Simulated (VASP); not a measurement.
# SmSb with r2SCAN + rVV10 + U: from relaxation to properties, part 10 of 11

Wanted: the relaxed cell of SmSb and its properties. The start is a cell from a database of measured crystal structures.

VASP 6.6.1, plane waves and PAW; the level of theory is named at each step.

Still holding for the runs below: The magnetic order is the lowest of the few collinear ones that converged above; longer or canted patterns were not tried. The cell is doubled for it, so bands and modes from the zone boundary of the chemical cell fold onto Γ and the labels are those of the larger cell. The k-mesh is coarse for a metal. DFT+U on an f shell has many metastable occupations, and no search among them was made.

So far. Step 5 (The orders side by side): The session goes on in the lowest magnetic state found: antiferromagnetic, q = (1/2, 1/2, 0). The next one lies 319.4 meV an atom higher. Step 6 (Full relaxation (r2SCAN + rVV10 + U)): It ends with forces that vanish by symmetry and a pressure of 0.03 GPa. The relaxed cell has a = 4.469, c = 6.279 Å (conventional setting).

### Step 7. Second relaxation (continued)

Level of this step: r2SCAN with rVV10, DFT+U (Sm f 7 eV), spin-polarised from an antiferromagnetic start; plane waves and PAW (Sm, Sb) (VASP).

From OUTCAR (step 7):

```text
   ENCUT  =  450.0 eV  33.07 Ry    5.75 a.u.   7.73  7.73 10.86*2*pi/ulx,y,z

   NELECT =      42.0000    total number of electrons

atom =   1  type =  1  l = 3

 onsite density matrix

spin component  1

  0.9903 -0.0000 -0.0004 -0.0000  0.0000 -0.0000 -0.0000
 -0.0000  0.0007  0.0000  0.0000 -0.0000  0.0000  0.0000
 -0.0004  0.0000  0.9932 -0.0000 -0.0000  0.0000  0.0000
 -0.0000  0.0000 -0.0000  0.0221 -0.0000  0.0000  0.0000
  0.0000 -0.0000 -0.0000 -0.0000  0.9932 -0.0000  0.0004
 -0.0000  0.0000  0.0000  0.0000 -0.0000  0.9917 -0.0000
 -0.0000  0.0000  0.0000  0.0000  0.0004 -0.0000  0.9903

spin component  2

  0.0027  0.0000  0.0013  0.0000  0.0000 -0.0000  0.0000
  0.0000  0.0002 -0.0000  0.0000  0.0000 -0.0000 -0.0000
  0.0013 -0.0000  0.0028  0.0000 -0.0000 -0.0000 -0.0000
  0.0000  0.0000  0.0000  0.0052 -0.0000  0.0000  0.0000
  0.0000  0.0000 -0.0000 -0.0000  0.0028  0.0000 -0.0013
 -0.0000 -0.0000 -0.0000  0.0000  0.0000  0.0013  0.0000
  0.0000 -0.0000 -0.0000  0.0000 -0.0013  0.0000  0.0027

 occupancies and eigenvectors

  o =  0.0002  v =  0.0000  0.0000  0.0000  0.0000  0.0000  0.0000  0.0000  0.0000  1.0000 -0.0000  0.0000 -0.0000  0.0000 -0.0000      0.0000  0.0000  0.0000  0.0000  0.0000  0.0000  0.0000  0.0000  0.0000  0.0000  0.0000  0.0000  0.0000  0.0000
  o =  0.0007  v =  0.0000  1.0000 -0.0000  0.0000  0.0000 -0.0000 -0.0000  0.0000  0.0000  0.0000  0.0000  0.0000  0.0000  0.0000      0.0000  0.0000  0.0000  0.0000  0.0000  0.0000  0.0000  0.0000  0.0000  0.0000  0.0000  0.0000  0.0000  0.0000
  o =  0.0013  v =  0.0000  0.0000  0.0000  0.0000  0.0000  0.0000  0.0000  0.0000  0.0000 -0.0000  0.0000  0.0000 -1.0000  0.0000      0.0000  0.0000  0.0000  0.0000  0.0000  0.0000  0.0000  0.0000  0.0000  0.0000  0.0000  0.0000  0.0000  0.0000
  o =  0.0015  v =  0.0000  0.0000  0.0000  0.0000  0.0000  0.0000  0.0000  0.7190 -0.0000 -0.6950  0.0000 -0.0008  0.0000 -0.0009      0.0000  0.0000  0.0000  0.0000  0.0000  0.0000  0.0000  0.0000  0.0000  0.0000  0.0000  0.0000  0.0000  0.0000
  o =  0.0015  v =  0.0000  0.0000  0.0000  0.0000  0.0000  0.0000  0.0000  0.0009  0.0000 -0.0008 -0.0000  0.6950  0.0000  0.7190      0.0000  0.0000  0.0000  0.0000  0.0000  0.0000  0.0000  0.0000  0.0000  0.0000  0.0000  0.0000  0.0000  0.0000
  o =  0.0041  v =  0.0000  0.0000  0.0000  0.0000  0.0000  0.0000  0.0000  0.0017  0.0000  0.0017 -0.0000  0.7190  0.0000 -0.6950      0.0000  0.0000  0.0000  0.0000  0.0000  0.0000  0.0000  0.0000  0.0000  0.0000  0.0000  0.0000  0.0000  0.0000
  o =  0.0041  v =  0.0000  0.0000  0.0000  0.0000  0.0000  0.0000  0.0000 -0.6950 -0.0000 -0.7190  0.0000  0.0017  0.0000 -0.0017      0.0000  0.0000  0.0000  0.0000  0.0000  0.0000  0.0000  0.0000  0.0000  0.0000  0.0000  0.0000  0.0000  0.0000
  o =  0.0052  v =  0.0000  0.0000  0.0000  0.0000  0.0000  0.0000  0.0000  0.0000  0.0000  0.0000  1.0000  0.0000  0.0000 -0.0000      0.0000  0.0000  0.0000  0.0000  0.0000  0.0000  0.0000  0.0000  0.0000  0.0000  0.0000  0.0000  0.0000  0.0000
  o =  0.0221  v =  0.0000 -0.0000 -0.0000  1.0000  0.0000 -0.0000 -0.0000  0.0000  0.0000  0.0000  0.0000  0.0000  0.0000  0.0000      0.0000  0.0000  0.0000  0.0000  0.0000  0.0000  0.0000  0.0000  0.0000  0.0000  0.0000  0.0000  0.0000  0.0000
  o =  0.9902  v =  0.0000  0.0000 -0.0000 -0.0000 -0.1390 -0.0000  0.9903  0.0000  0.0000  0.0000  0.0000  0.0000  0.0000  0.0000      0.0000  0.0000  0.0000  0.0000  0.0000  0.0000  0.0000  0.0000  0.0000  0.0000  0.0000  0.0000  0.0000  0.0000
  o =  0.9902  v = -0.9903 -0.0000 -0.1390 -0.0000  0.0000 -0.0000 -0.0000  0.0000  0.0000  0.0000  0.0000  0.0000  0.0000  0.0000      0.0000  0.0000  0.0000  0.0000  0.0000  0.0000  0.0000  0.0000  0.0000  0.0000  0.0000  0.0000  0.0000  0.0000
[...]
o =  0.0041  v = -0.6950  0.0000 -0.7190  0.0000  0.0001  0.0000 -0.0001  0.0000  0.0000  0.0000  0.0000  0.0000  0.0000  0.0000      0.0000  0.0000  0.0000  0.0000  0.0000  0.0000  0.0000  0.0000  0.0000  0.0000  0.0000  0.0000  0.0000  0.0000
  o =  0.0041  v = -0.0001 -0.0000 -0.0001  0.0000 -0.7190  0.0000  0.6950  0.0000  0.0000  0.0000  0.0000  0.0000  0.0000  0.0000      0.0000  0.0000  0.0000  0.0000  0.0000  0.0000  0.0000  0.0000  0.0000  0.0000  0.0000  0.0000  0.0000  0.0000
  o =  0.0052  v =  0.0000 -0.0000  0.0000  1.0000 -0.0000  0.0000 -0.0000  0.0000  0.0000  0.0000  0.0000  0.0000  0.0000  0.0000      0.0000  0.0000  0.0000  0.0000  0.0000  0.0000  0.0000  0.0000  0.0000  0.0000  0.0000  0.0000  0.0000  0.0000
  o =  0.0221  v =  0.0000  0.0000  0.0000  0.0000  0.0000  0.0000  0.0000 -0.0000 -0.0000 -0.0000 -1.0000  0.0000 -0.0000  0.0000      0.0000  0.0000  0.0000  0.0000  0.0000  0.0000  0.0000  0.0000  0.0000  0.0000  0.0000  0.0000  0.0000  0.0000
  o =  0.9902  v =  0.0000  0.0000  0.0000  0.0000  0.0000  0.0000  0.0000  0.0051 -0.0000  0.0007 -0.0000  0.1390  0.0000 -0.9903      0.0000  0.0000  0.0000  0.0000  0.0000  0.0000  0.0000  0.0000  0.0000  0.0000  0.0000  0.0000  0.0000  0.0000
  o =  0.9902  v =  0.0000  0.0000  0.0000  0.0000  0.0000  0.0000  0.0000  0.9903 -0.0000  0.1390 -0.0000 -0.0007  0.0000  0.0051      0.0000  0.0000  0.0000  0.0000  0.0000  0.0000  0.0000  0.0000  0.0000  0.0000  0.0000  0.0000  0.0000  0.0000
  o =  0.9917  v =  0.0000  0.0000  0.0000  0.0000  0.0000  0.0000  0.0000 -0.0000 -0.0000 -0.0000 -0.0000 -0.0000  1.0000 -0.0000      0.0000  0.0000  0.0000  0.0000  0.0000  0.0000  0.0000  0.0000  0.0000  0.0000  0.0000  0.0000  0.0000  0.0000
  o =  0.9933  v =  0.0000  0.0000  0.0000  0.0000  0.0000  0.0000  0.0000 -0.0000 -0.0000  0.0001  0.0000  0.9903  0.0000  0.1390      0.0000  0.0000  0.0000  0.0000  0.0000  0.0000  0.0000  0.0000  0.0000  0.0000  0.0000  0.0000  0.0000  0.0000
  o =  0.9933  v =  0.0000  0.0000  0.0000  0.0000  0.0000  0.0000  0.0000  0.1390  0.0000 -0.9903  0.0000  0.0001 -0.0000  0.0000      0.0000  0.0000  0.0000  0.0000  0.0000  0.0000  0.0000  0.0000  0.0000  0.0000  0.0000  0.0000  0.0000  0.0000

 E-fermi :   4.7043

 spin component 1
 k-point     1 :       0.0000    0.0000    0.0000
  band No.  band energies     occupation
    ...
     15      -1.8685      1.00000
     16       2.2356      1.00000
     17       4.2024      1.00000
     18       4.2024      1.00000
     19       4.5258      1.00000
     20       4.7943      0.00544
     21       5.4048      0.00000
     22       5.4048      0.00000
     23       5.8580      0.00000
     24       5.9866      0.00000
    ...

 k-point     2 :       0.2000    0.0000    0.0000
  band No.  band energies     occupation
    ...
     17       2.6899      1.00000
     18       3.6400      1.00000
     19       3.6474      1.00000
     20       4.1857      1.00000
     21       4.2673      1.00000
     22       5.5028      0.00000
     23       5.7325      0.00000
     24       5.8803      0.00000
     25       6.1885      0.00000
     26       6.8007      0.00000
    ...

  Total       -0.0097964     -0.0097964     -0.0296632      0.0000000     -0.0000000      0.0000000
  in kB       -0.1251563     -0.1251563     -0.3789682      0.0000000     -0.0000000      0.0000000
  external PRESSURE =      -0.2097603 kB  Pullay stress =       0.0000000 kB

 POSITION                                       TOTAL-FORCE (eV/Angst)
 -----------------------------------------------------------------------------------
      0.00000     -0.00000      3.13939         0.000000      0.000000      0.000000
      0.00000      3.16017      0.00000         0.000000     -0.000000      0.000000
      0.00000      0.00000      0.00000        -0.000000      0.000000      0.000000
      0.00000      3.16017      3.13939        -0.000000     -0.000000     -0.000000
 -----------------------------------------------------------------------------------
    total drift:                                0.000000     -0.000000     -0.000000

  FREE ENERGIE OF THE ION-ELECTRON SYSTEM (eV)
  ---------------------------------------------------
  free  energy   TOTEN  =      -126.5451559870 eV

  energy  without entropy=     -126.5439773480  energy(sigma->0) =     -126.54456667

 magnetization (x)
# of ion       s       p       d       f       tot
--------------------------------------------------
    1       -0.026  -0.148   0.106   4.959   4.890
    2        0.026   0.148  -0.106  -4.959  -4.890
    3        0.004   0.026  -0.001   0.000   0.029
    4       -0.004  -0.026   0.001   0.000  -0.029
--------------------------------------------------
tot          0.000   0.000   0.000   0.000   0.000

[... 5 parts as in an earlier step ...]

[... 12 further parts left out ...]
```

Little changed from the start: no atom moved by 0.005 Å and no cell edge by 0.1 %.

Numbers from this step:

- free energy (TOTEN): -126.5452 eV
- energy at zero smearing: -126.5446 eV
- Fermi energy: 4.704 eV
- pressure: -0.02098 GPa
- SCF cycles over all ionic steps: 76

It ends with forces that vanish by symmetry and a pressure of -0.02 GPa. The volume moved by only 0.07 %, so the volume is settled.

Measured cost of this study's runs, whether or not they are used above (VASP, r2SCAN+U+rVV10, spin-polarised, SmSb, cutoff 450 eV), all on 4 MPI ranks of Intel Xeon Platinum 8488C (Sapphire Rapids), shared host:

| run | atoms | k-mesh | runs | wall time |
| --- | --- | --- | --- | --- |
| SCF | 2 | 6×6×6 | 1 | 2.8 min |
| SCF | 4 | 6×6×6 | 1 | 20 min |
| SCF | 4 | 5×5×4 | 1 | 5.5 min |
| cell relaxation | 4 | 5×5×4 | 2 | 12 to 23 min each |

(Continued in part 11 of 11.)

[Lines on the potential files, build, host, timing and source positions are cut from VASP's logs without a mark.]

[Logs are printed without paths, hosts, clocks, repeated set-up lines and the standing remarks that a program may print on its own settings, such as how far it seeks lower states.]

[Hosts, paths, dates, database ids (printed as entryN), source tags and the programs' standing remarks are cut or masked in the printed files.]

[A measured line is paired with the nearest computed mode of its activity, which favours agreement.]

[In band tables of VASP the shares of atoms and orbitals are scaled to a sum of 1 inside the atoms' spheres.]
